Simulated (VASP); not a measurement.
# SnH8N2Cl6 (Fm-3m) in VASP: electric field gradients with r2SCAN

Aim: the electric field gradients of SnH8N2Cl6 with r2SCAN.

All numbers are computed with VASP 6.6.1; they aren't measurements. Logs are shortened: lines on timing, memory, paths and dates and some standing lists are left out, and cuts for length are marked.

## (1) The cell of the first run

It takes space group Fm-3m (No. 225, cubic). The conventional cell has a = 10.137 Å, b = 10.137 Å, c = 10.137 Å, α = 90.00°, β = 90.00°, γ = 90.00°. Within 3.2 Å of Sn (site symmetry m-3m) lie 6 Cl at 2.44 Å. H (site symmetry 3m) has 1 N at 1.02 Å within 1.4 Å. Within 1.4 Å of N (site symmetry -43m) lie 4 H at 1.02 Å. Cl (site symmetry 4mm) has 1 Sn at 2.44 Å and 4 H at 2.79 Å within 3.2 Å.

## (2) Electric field gradients, r2SCAN

POSCAR

```
SnH8N2Cl6
1.0
    0.0000000000      5.0684191400      5.0684191400
    5.0684191400      0.0000000000      5.0684191400
    5.0684191400      5.0684191400      0.0000000000
Sn H N Cl
1 8 2 6
Direct
    0.0000000000      0.0000000000      0.0000000000
    0.8083232167      0.8083232167      0.5750303500
    0.8083232167      0.5750303500      0.8083232167
    0.5750303500      0.8083232167      0.8083232167
    0.8083232167      0.8083232167      0.8083232167
    0.1916767833      0.1916767833      0.4249696500
    0.1916767833      0.4249696500      0.1916767833
    0.4249696500      0.1916767833      0.1916767833
    0.1916767833      0.1916767833      0.1916767833
    0.7500000000      0.7500000000      0.7500000000
    0.2500000000      0.2500000000      0.2500000000
    0.7592924800      0.7592924800      0.2407075200
    0.2407075200      0.7592924800      0.2407075200
    0.7592924800      0.2407075200      0.2407075200
    0.2407075200      0.2407075200      0.7592924800
    0.7592924800      0.2407075200      0.7592924800
    0.2407075200      0.7592924800      0.7592924800
```

INCAR.step1

```
ALGO = Normal
EDIFF = 1E-4
ENCUT = 520
GGA = PE
ISMEAR = -1
LASPH = T
LCHARG = F
LREAL = Auto
LWAVE = T
NBANDS = 51
NELM = 100
PREC = Accurate
SIGMA = 0.02
```

INCAR.step2

```
ALGO = Normal
EDIFF = 1E-8
ENCUT = 520
ISIF = 2
ISMEAR = -1
ISTART = 1
LASPH = T
LCHARG = F
LEFG = T
LMIXTAU = T
LREAL = Auto
LWAVE = F
METAGGA = R2SCAN
NBANDS = 51
NELM = 100
PREC = Accurate
SIGMA = 0.02
```

KPOINTS

```
k-points
0
Gamma
  5 5 5
```

Potentials or basis: VASP PAW PBE potentials, release 64 (Sn_d, H, N, Cl).

On the command line:

```bash
$ cat potpaw_PBE.64/Sn_d/POTCAR potpaw_PBE.64/H/POTCAR potpaw_PBE.64/N/POTCAR potpaw_PBE.64/Cl/POTCAR > POTCAR
$ cp INCAR.step1 INCAR
$ mpirun -np 1 vasp_std > vasp.out
$ cp INCAR.step2 INCAR
$ mpirun -np 1 vasp_std > vasp.out
```

OUTCAR:

```text
EDIFF = 1E-8
   ENCUT = 520
   ISIF = 2
   ISMEAR = -1
   ISTART = 1
   LASPH = T
   LREAL = Auto
   METAGGA = R2SCAN
   NELM = 100
   PREC = Accurate

 ion  position               nearest neighbor table
   1  0.000  0.000  0.000-  12 2.44  13 2.44  14 2.44  15 2.44  16 2.44  17 2.44
   2  0.808  0.808  0.575-  10 1.02
   3  0.808  0.575  0.808-  10 1.02
   4  0.575  0.808  0.808-  10 1.02
   5  0.808  0.808  0.808-  10 1.02
   6  0.192  0.192  0.425-  11 1.02
   7  0.192  0.425  0.192-  11 1.02
   8  0.425  0.192  0.192-  11 1.02
   9  0.192  0.192  0.192-  11 1.02
  10  0.750  0.750  0.750-   2 1.02   3 1.02   4 1.02   5 1.02
  11  0.250  0.250  0.250-   6 1.02   7 1.02   8 1.02   9 1.02
  12  0.759  0.759  0.241-   1 2.44
  13  0.241  0.759  0.241-   1 2.44
  14  0.759  0.241  0.241-   1 2.44
  15  0.241  0.241  0.759-   1 2.44
  16  0.759  0.241  0.759-   1 2.44
  17  0.241  0.759  0.759-   1 2.44

  LATTYP: Found a face centered cubic cell.
 ALAT       =    10.1368382800

  Lattice vectors:

 A1 = (   0.0000000000,   5.0684191400,   5.0684191400)
 A2 = (   5.0684191400,   0.0000000000,   5.0684191400)
 A3 = (   5.0684191400,   5.0684191400,   0.0000000000)

Analysis of symmetry for initial positions (statically):
=====================================================================
 Subroutine PRICEL returns:
 Original cell was already a primitive cell.

 Routine SETGRP: Setting up the symmetry group for a
 face centered cubic supercell.

 Subroutine GETGRP returns: Found 48 space group operations
 (whereof 48 operations were pure point group operations)
 out of a pool of 48 trial point group operations.

The static configuration has the point symmetry O_h .

Analysis of symmetry for dynamics (positions and initial velocities):
=====================================================================
 Subroutine PRICEL returns:
 Original cell was already a primitive cell.

 Routine SETGRP: Setting up the symmetry group for a
 face centered cubic supercell.

[... 692 lines left out ...]
     49       9.0803      0.00000
 [bands above 49 left out]

------------------------ aborting loop because EDIFF is reached ----------------------------------------

  FORCE on cell =-STRESS in cart. coord.  units (eV):
  Direction    XX          YY          ZZ          XY          YZ          ZX
  --------------------------------------------------------------------------------------
  -------------------------------------------------------------------------------------
  Total        0.3170051      0.3170051      0.3170051     -0.0000000      0.0000000      0.0000000
  in kB        1.9504249      1.9504249      1.9504249     -0.0000000      0.0000000      0.0000000
  external PRESSURE =       1.9504249 kB  Pullay stress =       0.0000000 kB

 VOLUME and BASIS-vectors are now :
 -----------------------------------------------------------------------------
  energy-cutoff  :      520.00
  volume of cell :      260.40
      direct lattice vectors                 reciprocal lattice vectors
     0.000000000  5.068419140  5.068419140    -0.098650089  0.098650089  0.098650089
     5.068419140  0.000000000  5.068419140     0.098650089 -0.098650089  0.098650089
     5.068419140  5.068419140  0.000000000     0.098650089  0.098650089 -0.098650089

 POSITION                                       TOTAL-FORCE (eV/Angst)
 -----------------------------------------------------------------------------------
      0.00000      0.00000      0.00000        -0.000000     -0.000000      0.000000
      7.01142      7.01142      8.19384        -0.007139     -0.007139      0.007139
      7.01142      8.19384      7.01142        -0.007139      0.007139     -0.007139
      8.19384      7.01142      7.01142         0.007139     -0.007139     -0.007139
      8.19384      8.19384      8.19384         0.007139      0.007139      0.007139
      3.12542      3.12542      1.94300         0.007139      0.007139     -0.007139
[... 9 lines left out ...]
      5.06842      7.69683      5.06842        -0.000000     -0.018708      0.000000
      7.69683      5.06842      5.06842        -0.018708     -0.000000      0.000000
 -----------------------------------------------------------------------------------
    total drift:                                0.000000      0.000000      0.000000

  FREE ENERGIE OF THE ION-ELECTRON SYSTEM (eV)
  ---------------------------------------------------
  free  energy   TOTEN  =      -121.0132313866 eV

  energy  without entropy=     -121.0132313866  energy(sigma->0) =     -121.01323139

 Electric field gradients (V/A^2)
---------------------------------------------------------------------
 ion       V_xx      V_yy      V_zz      V_xy      V_xz      V_yz
---------------------------------------------------------------------
   1       0.000     0.000     0.000     0.002     0.002     0.002
   2      -0.000    -0.000     0.000    16.037   -16.038   -16.038
   3      -0.000     0.000    -0.000   -16.038    16.037   -16.038
   4       0.000    -0.000    -0.000   -16.038   -16.038    16.037
   5       0.000     0.000    -0.000    16.037    16.037    16.037
   6      -0.000    -0.000     0.000    16.037   -16.038   -16.038
[... 9 lines left out ...]
  16     -76.103   152.207   -76.103    -0.000    -0.000    -0.000
  17     152.207   -76.103   -76.103    -0.000    -0.000    -0.000
---------------------------------------------------------------------

 Electric field gradients after diagonalization (V/A^2)
 (convention: |V_zz| > |V_xx| > |V_yy|)
----------------------------------------------------------------------
 ion       V_xx      V_yy      V_zz     asymmetry (V_yy - V_xx)/ V_zz
----------------------------------------------------------------------
   1      -0.002    -0.002     0.005       0.000
   2     -16.038   -16.037    32.075       0.000
   3     -16.038   -16.037    32.075       0.000
   4     -16.038   -16.037    32.075       0.000
   5     -16.037   -16.037    32.073       0.000
   6     -16.038   -16.037    32.075       0.000
[... 9 lines left out ...]
  16     -76.104   -76.103   152.207       0.000
  17     -76.104   -76.103   152.207       0.000
----------------------------------------------------------------------

           NMR quadrupolar parameters

 Cq : quadrupolar parameter    Cq=e*Q*V_zz/h
 eta: asymmetry parameters     (V_yy - V_xx)/ V_zz
 Q  : nuclear electric quadrupole moment in mb (millibarn)
----------------------------------------------------------------------
 ion       Cq(MHz)       eta       Q (mb)
----------------------------------------------------------------------
   1       0.000       0.000       1.000
   2       0.078       0.000       1.000
   3       0.078       0.000       1.000
   4       0.078       0.000       1.000
   5       0.078       0.000       1.000
   6       0.078       0.000       1.000
[... 9 lines left out ...]
  16       0.368       0.000       1.000
  17       0.368       0.000       1.000
----------------------------------------------------------------------
```

Wall time 16 min (1 thread of Intel Xeon Platinum 8488C (Sapphire Rapids), shared host); peak memory 0.47 GiB.

What came out:

```yaml
Free_energy: -121.0132 eV
Pressure: 0.2 GPa
Largest_force: 0.019 eV/Å
Band_gap_on_the_k_mesh: 3.13 eV
Largest_electric_field_gradient_by_atom: Sn +0.0; H +32.1; N +0.0; Cl +152.2 V/Å²
```

Forces on the atoms (eV/Å):
```
Sn   0.000  0.000  0.000
H   -0.007 -0.007  0.007
H   -0.007  0.007 -0.007
H    0.007 -0.007 -0.007
H    0.007  0.007  0.007
H    0.007  0.007 -0.007
H    0.007 -0.007  0.007
H   -0.007  0.007  0.007
H   -0.007 -0.007 -0.007
N    0.000  0.000  0.000
N    0.000  0.000  0.000
Cl   0.000  0.000 -0.019
Cl   0.000  0.019  0.000
Cl   0.019  0.000  0.000
Cl   0.000  0.000  0.019
Cl   0.000 -0.019  0.000
Cl  -0.019  0.000  0.000
```

Levels at points of the mesh, in eV from the valence-band top:
```csv
k point,band 34,band 35,band 36,band 37,band 38,band 39,band 40,band 41
"(0.00, 0.00, 0.00)",-0.48,0.00,0.00,0.00,3.13,5.81,6.77,7.23
```

Electric field gradients, principal values (V/Å²):
```tsv
atom	least	middle	greatest (by size)
1 Sn	-0.002	-0.002	0.005
2 H	-16.037	-16.038	32.075
3 H	-16.037	-16.038	32.075
4 H	-16.037	-16.038	32.075
5 H	-16.037	-16.037	32.073
6 H	-16.037	-16.038	32.075
7 H	-16.037	-16.038	32.075
8 H	-16.037	-16.038	32.075
9 H	-16.037	-16.037	32.073
10 N	-0.002	-0.002	0.003
11 N	-0.002	-0.002	0.003
12 Cl	-76.103	-76.104	152.207
13 Cl	-76.103	-76.104	152.207
14 Cl	-76.103	-76.104	152.207
15 Cl	-76.103	-76.104	152.207
16 Cl	-76.103	-76.104	152.207
17 Cl	-76.103	-76.104	152.207
```

Caveat: without QUAD_EFG the Cq values of the log hold for a quadrupole moment of 1 mb, not for the nuclei; the PAW data sets were made with another functional, which shifts forces and pressure a little; spin-orbit coupling is left out, which moves the levels of the heavy elements; an odd mesh through Γ misses points on the zone boundary, where band edges can lie.
